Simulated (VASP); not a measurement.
# ZrHBr in VASP: electric field gradients with LDA

Aim: the electric field gradients of ZrHBr with LDA.

All numbers are computed with VASP 6.6.1; they aren't measurements. Logs are shortened: lines on timing, memory, paths and dates and some standing lists are left out, and cuts for length are marked.

## (1) The cell of the first run

The cell holds a slab with vacuum, 6 atoms: a = 3.451 Å, b = 3.451 Å, c = 21.775 Å, α = 90.00°, β = 90.00°, γ = 120.00°.

## (2) Electric field gradients, LDA

INCAR

```
SYSTEM = ZrHBr
PREC = Accurate
ENCUT = 520
EDIFF = 1E-8
ISMEAR = -1
SIGMA = 0.05
LREAL = .FALSE.
LASPH = .TRUE.
NELM = 80
ALGO = Normal
ISIF = 2
LWAVE = .FALSE.
LCHARG = .FALSE.
GGA = CA
LEFG = .TRUE.
NBANDS = 29
```

KPOINTS

```
Automatic mesh
0
G
  12 12 1
  0 0 0
```

POSCAR

```
ZrHBr
1.0
    3.4509752348     -0.0000000003      0.0000000000
   -1.7254876172      2.9886322213      0.0000000000
    0.0000000000      0.0000000000     21.7750427810
Br Zr H
2 2 2
Direct
    0.6666666667      0.3333333333      0.6478973802
    0.3333333333      0.6666666667      0.3521026198
    0.3333333333      0.6666666667      0.5640838869
    0.6666666667      0.3333333333      0.4359161131
    0.6666666667      0.3333333333      0.5272228848
    0.3333333333      0.6666666667      0.4727771152
```

Potentials or basis: VASP PAW LDA potentials, release 64 (Br, Zr_sv, H).

The run is started by

```bash
$ cat potpaw_LDA.64/Br/POTCAR potpaw_LDA.64/Zr_sv/POTCAR potpaw_LDA.64/H/POTCAR > POTCAR
$ mpirun -np 1 vasp_std > vasp.out
```

OUTCAR:

```text
SYSTEM = ZrHBr
   PREC = Accurate
   ENCUT = 520
   EDIFF = 1E-8
   ISMEAR = -1
   LREAL = .FALSE.
   LASPH = .TRUE.
   NELM = 80
   ISIF = 2
   GGA = CA

 ion  position               nearest neighbor table
   1  0.667  0.333  0.648-   3 2.70   3 2.70   3 2.70
   2  0.333  0.667  0.352-   4 2.70   4 2.70   4 2.70
   3  0.333  0.667  0.564-   6 1.99   5 2.15   5 2.15   5 2.15   1 2.70   1 2.70   1 2.70   4 3.43
                             4 3.43   4 3.43
   4  0.667  0.333  0.436-   5 1.99   6 2.15   6 2.15   6 2.15   2 2.70   2 2.70   2 2.70   3 3.43
                             3 3.43   3 3.43
   5  0.667  0.333  0.527-   4 1.99   3 2.15   3 2.15   3 2.15
   6  0.333  0.667  0.473-   3 1.99   4 2.15   4 2.15   4 2.15

  LATTYP: Found a hexagonal cell.
 ALAT       =     3.4509752348
 C/A-ratio  =     6.3098229629

  Lattice vectors:

 A1 = (   3.4509752348,  -0.0000000003,   0.0000000000)
 A2 = (  -1.7254876172,   2.9886322213,   0.0000000000)
 A3 = (   0.0000000000,   0.0000000000,  21.7750427810)

Analysis of symmetry for initial positions (statically):
=====================================================================
 Subroutine PRICEL returns:
 Original cell was already a primitive cell.

 Routine SETGRP: Setting up the symmetry group for a
 hexagonal supercell.

 Subroutine GETGRP returns: Found 12 space group operations
 (whereof 12 operations were pure point group operations)
 out of a pool of 24 trial point group operations.

The static configuration has the point symmetry D_3d.

Analysis of symmetry for dynamics (positions and initial velocities):
=====================================================================
 Subroutine PRICEL returns:
 Original cell was already a primitive cell.

 Routine SETGRP: Setting up the symmetry group for a
 hexagonal supercell.

 Subroutine GETGRP returns: Found 12 space group operations
 (whereof 12 operations were pure point group operations)
 out of a pool of 24 trial point group operations.

The dynamic configuration has the point symmetry D_3d.

 Subroutine INISYM returns: Found 12 space group operations
[... 150 lines left out ...]
 cond. band min:       1.0529023550   @ k =   0.0833   0.0000   0.0000
 fundamental gap:      0.0301093840
 Fermi energy:         1.0328921674

 k-point     1 :       0.0000    0.0000    0.0000
  band No.  band energies     occupation
      1     -48.2496      2.00000
      2     -48.2136      2.00000
      3     -26.8034      2.00000
      4     -26.4941      2.00000
      5     -26.2218      2.00000
      6     -26.2218      2.00000
[... 597 lines left out ...]
     28       5.7730      0.00000
     29       6.3394      0.00000

------------------------ aborting loop because EDIFF is reached ----------------------------------------

  FORCE on cell =-STRESS in cart. coord.  units (eV):
  Direction    XX          YY          ZZ          XY          YZ          ZX
  --------------------------------------------------------------------------------------
  -------------------------------------------------------------------------------------
  Total       -2.2295088     -2.2295088      1.0700804      0.0000000      0.0000000     -0.0000000
  in kB      -15.9054672    -15.9054672      7.6340262      0.0000000      0.0000000     -0.0000000
  external PRESSURE =      -8.0589694 kB  Pullay stress =       0.0000000 kB

 VOLUME and BASIS-vectors are now :
 -----------------------------------------------------------------------------
  energy-cutoff  :      520.00
  volume of cell :      224.58
      direct lattice vectors                 reciprocal lattice vectors
     3.450975235 -0.000000000  0.000000000     0.289773160  0.167300612  0.000000000
    -1.725487617  2.988632221  0.000000000     0.000000000  0.334601224  0.000000000
     0.000000000  0.000000000 21.775042781     0.000000000  0.000000000  0.045924135

 POSITION                                       TOTAL-FORCE (eV/Angst)
 -----------------------------------------------------------------------------------
      1.72549      0.99621     14.10799        -0.000000      0.000000      0.135678
     -0.00000      1.99242      7.66705         0.000000     -0.000000     -0.135678
     -0.00000      1.99242     12.28295        -0.000000     -0.000000      0.082005
      1.72549      0.99621      9.49209        -0.000000      0.000000     -0.082005
      1.72549      0.99621     11.48030         0.000000      0.000000      0.009780
     -0.00000      1.99242     10.29474         0.000000      0.000000     -0.009780
 -----------------------------------------------------------------------------------
    total drift:                               -0.000000      0.000000      0.000000

  FREE ENERGIE OF THE ION-ELECTRON SYSTEM (eV)
  ---------------------------------------------------
  free  energy   TOTEN  =       -35.4071307194 eV

  energy  without entropy=      -35.3899273002  energy(sigma->0) =      -35.39852901

 Electric field gradients (V/A^2)
---------------------------------------------------------------------
 ion       V_xx      V_yy      V_zz      V_xy      V_xz      V_yz
---------------------------------------------------------------------
   1      -2.632    -2.633     5.265    -0.000    -0.000     0.000
   2      -2.632    -2.633     5.265    -0.000    -0.000     0.000
   3       3.809     3.809    -7.618    -0.000    -0.000     0.000
   4       3.809     3.809    -7.618    -0.000    -0.000     0.000
   5      -1.775    -1.775     3.550     0.000     0.000    -0.000
   6      -1.775    -1.775     3.550     0.000     0.000    -0.000
---------------------------------------------------------------------

 Electric field gradients after diagonalization (V/A^2)
 (convention: |V_zz| > |V_xx| > |V_yy|)
----------------------------------------------------------------------
 ion       V_xx      V_yy      V_zz     asymmetry (V_yy - V_xx)/ V_zz
----------------------------------------------------------------------
   1      -2.633    -2.632     5.265       0.000
   2      -2.633    -2.632     5.265       0.000
   3       3.809     3.809    -7.618       0.000
   4       3.809     3.809    -7.618       0.000
   5      -1.775    -1.775     3.550       0.000
   6      -1.775    -1.775     3.550       0.000
----------------------------------------------------------------------

           NMR quadrupolar parameters

 Cq : quadrupolar parameter    Cq=e*Q*V_zz/h
 eta: asymmetry parameters     (V_yy - V_xx)/ V_zz
 Q  : nuclear electric quadrupole moment in mb (millibarn)
----------------------------------------------------------------------
 ion       Cq(MHz)       eta       Q (mb)
----------------------------------------------------------------------
   1       0.013       0.000       1.000
   2       0.013       0.000       1.000
   3      -0.018       0.000       1.000
   4      -0.018       0.000       1.000
   5       0.009       0.000       1.000
   6       0.009       0.000       1.000
----------------------------------------------------------------------
```

Run time: 8.8 min. Hardware: 1 thread of AMD EPYC 7R43 (Zen 3), shared host; peak memory 0.31 GiB.

What came out:

| Property | Result |
| --- | --- |
| Free energy | -35.4071 eV |
| Largest force | 0.136 eV/Å |
| Band gap on the k mesh | zero (bands 20 and 21 overlap by 0.43 eV) |
| Largest electric field gradient by atom | Br +5.3; Zr -7.6; H +3.5 V/Å² |

Forces in eV/Å, atoms in the order of the input:
```
Br   0.000  0.000  0.136
Br   0.000  0.000 -0.136
Zr   0.000  0.000  0.082
Zr   0.000  0.000 -0.082
H    0.000  0.000  0.010
H    0.000  0.000 -0.010
```

Electric field gradients, principal values (V/Å²):
```tsv
atom	least	middle	greatest (by size)
1 Br	-2.632	-2.633	5.265
2 Br	-2.632	-2.633	5.265
3 Zr	3.809	3.809	-7.618
4 Zr	3.809	3.809	-7.618
5 H	-1.775	-1.775	3.550
6 H	-1.775	-1.775	3.550
```

Caveat: without QUAD_EFG the Cq values of the log hold for a quadrupole moment of 1 mb, not for the nuclei.
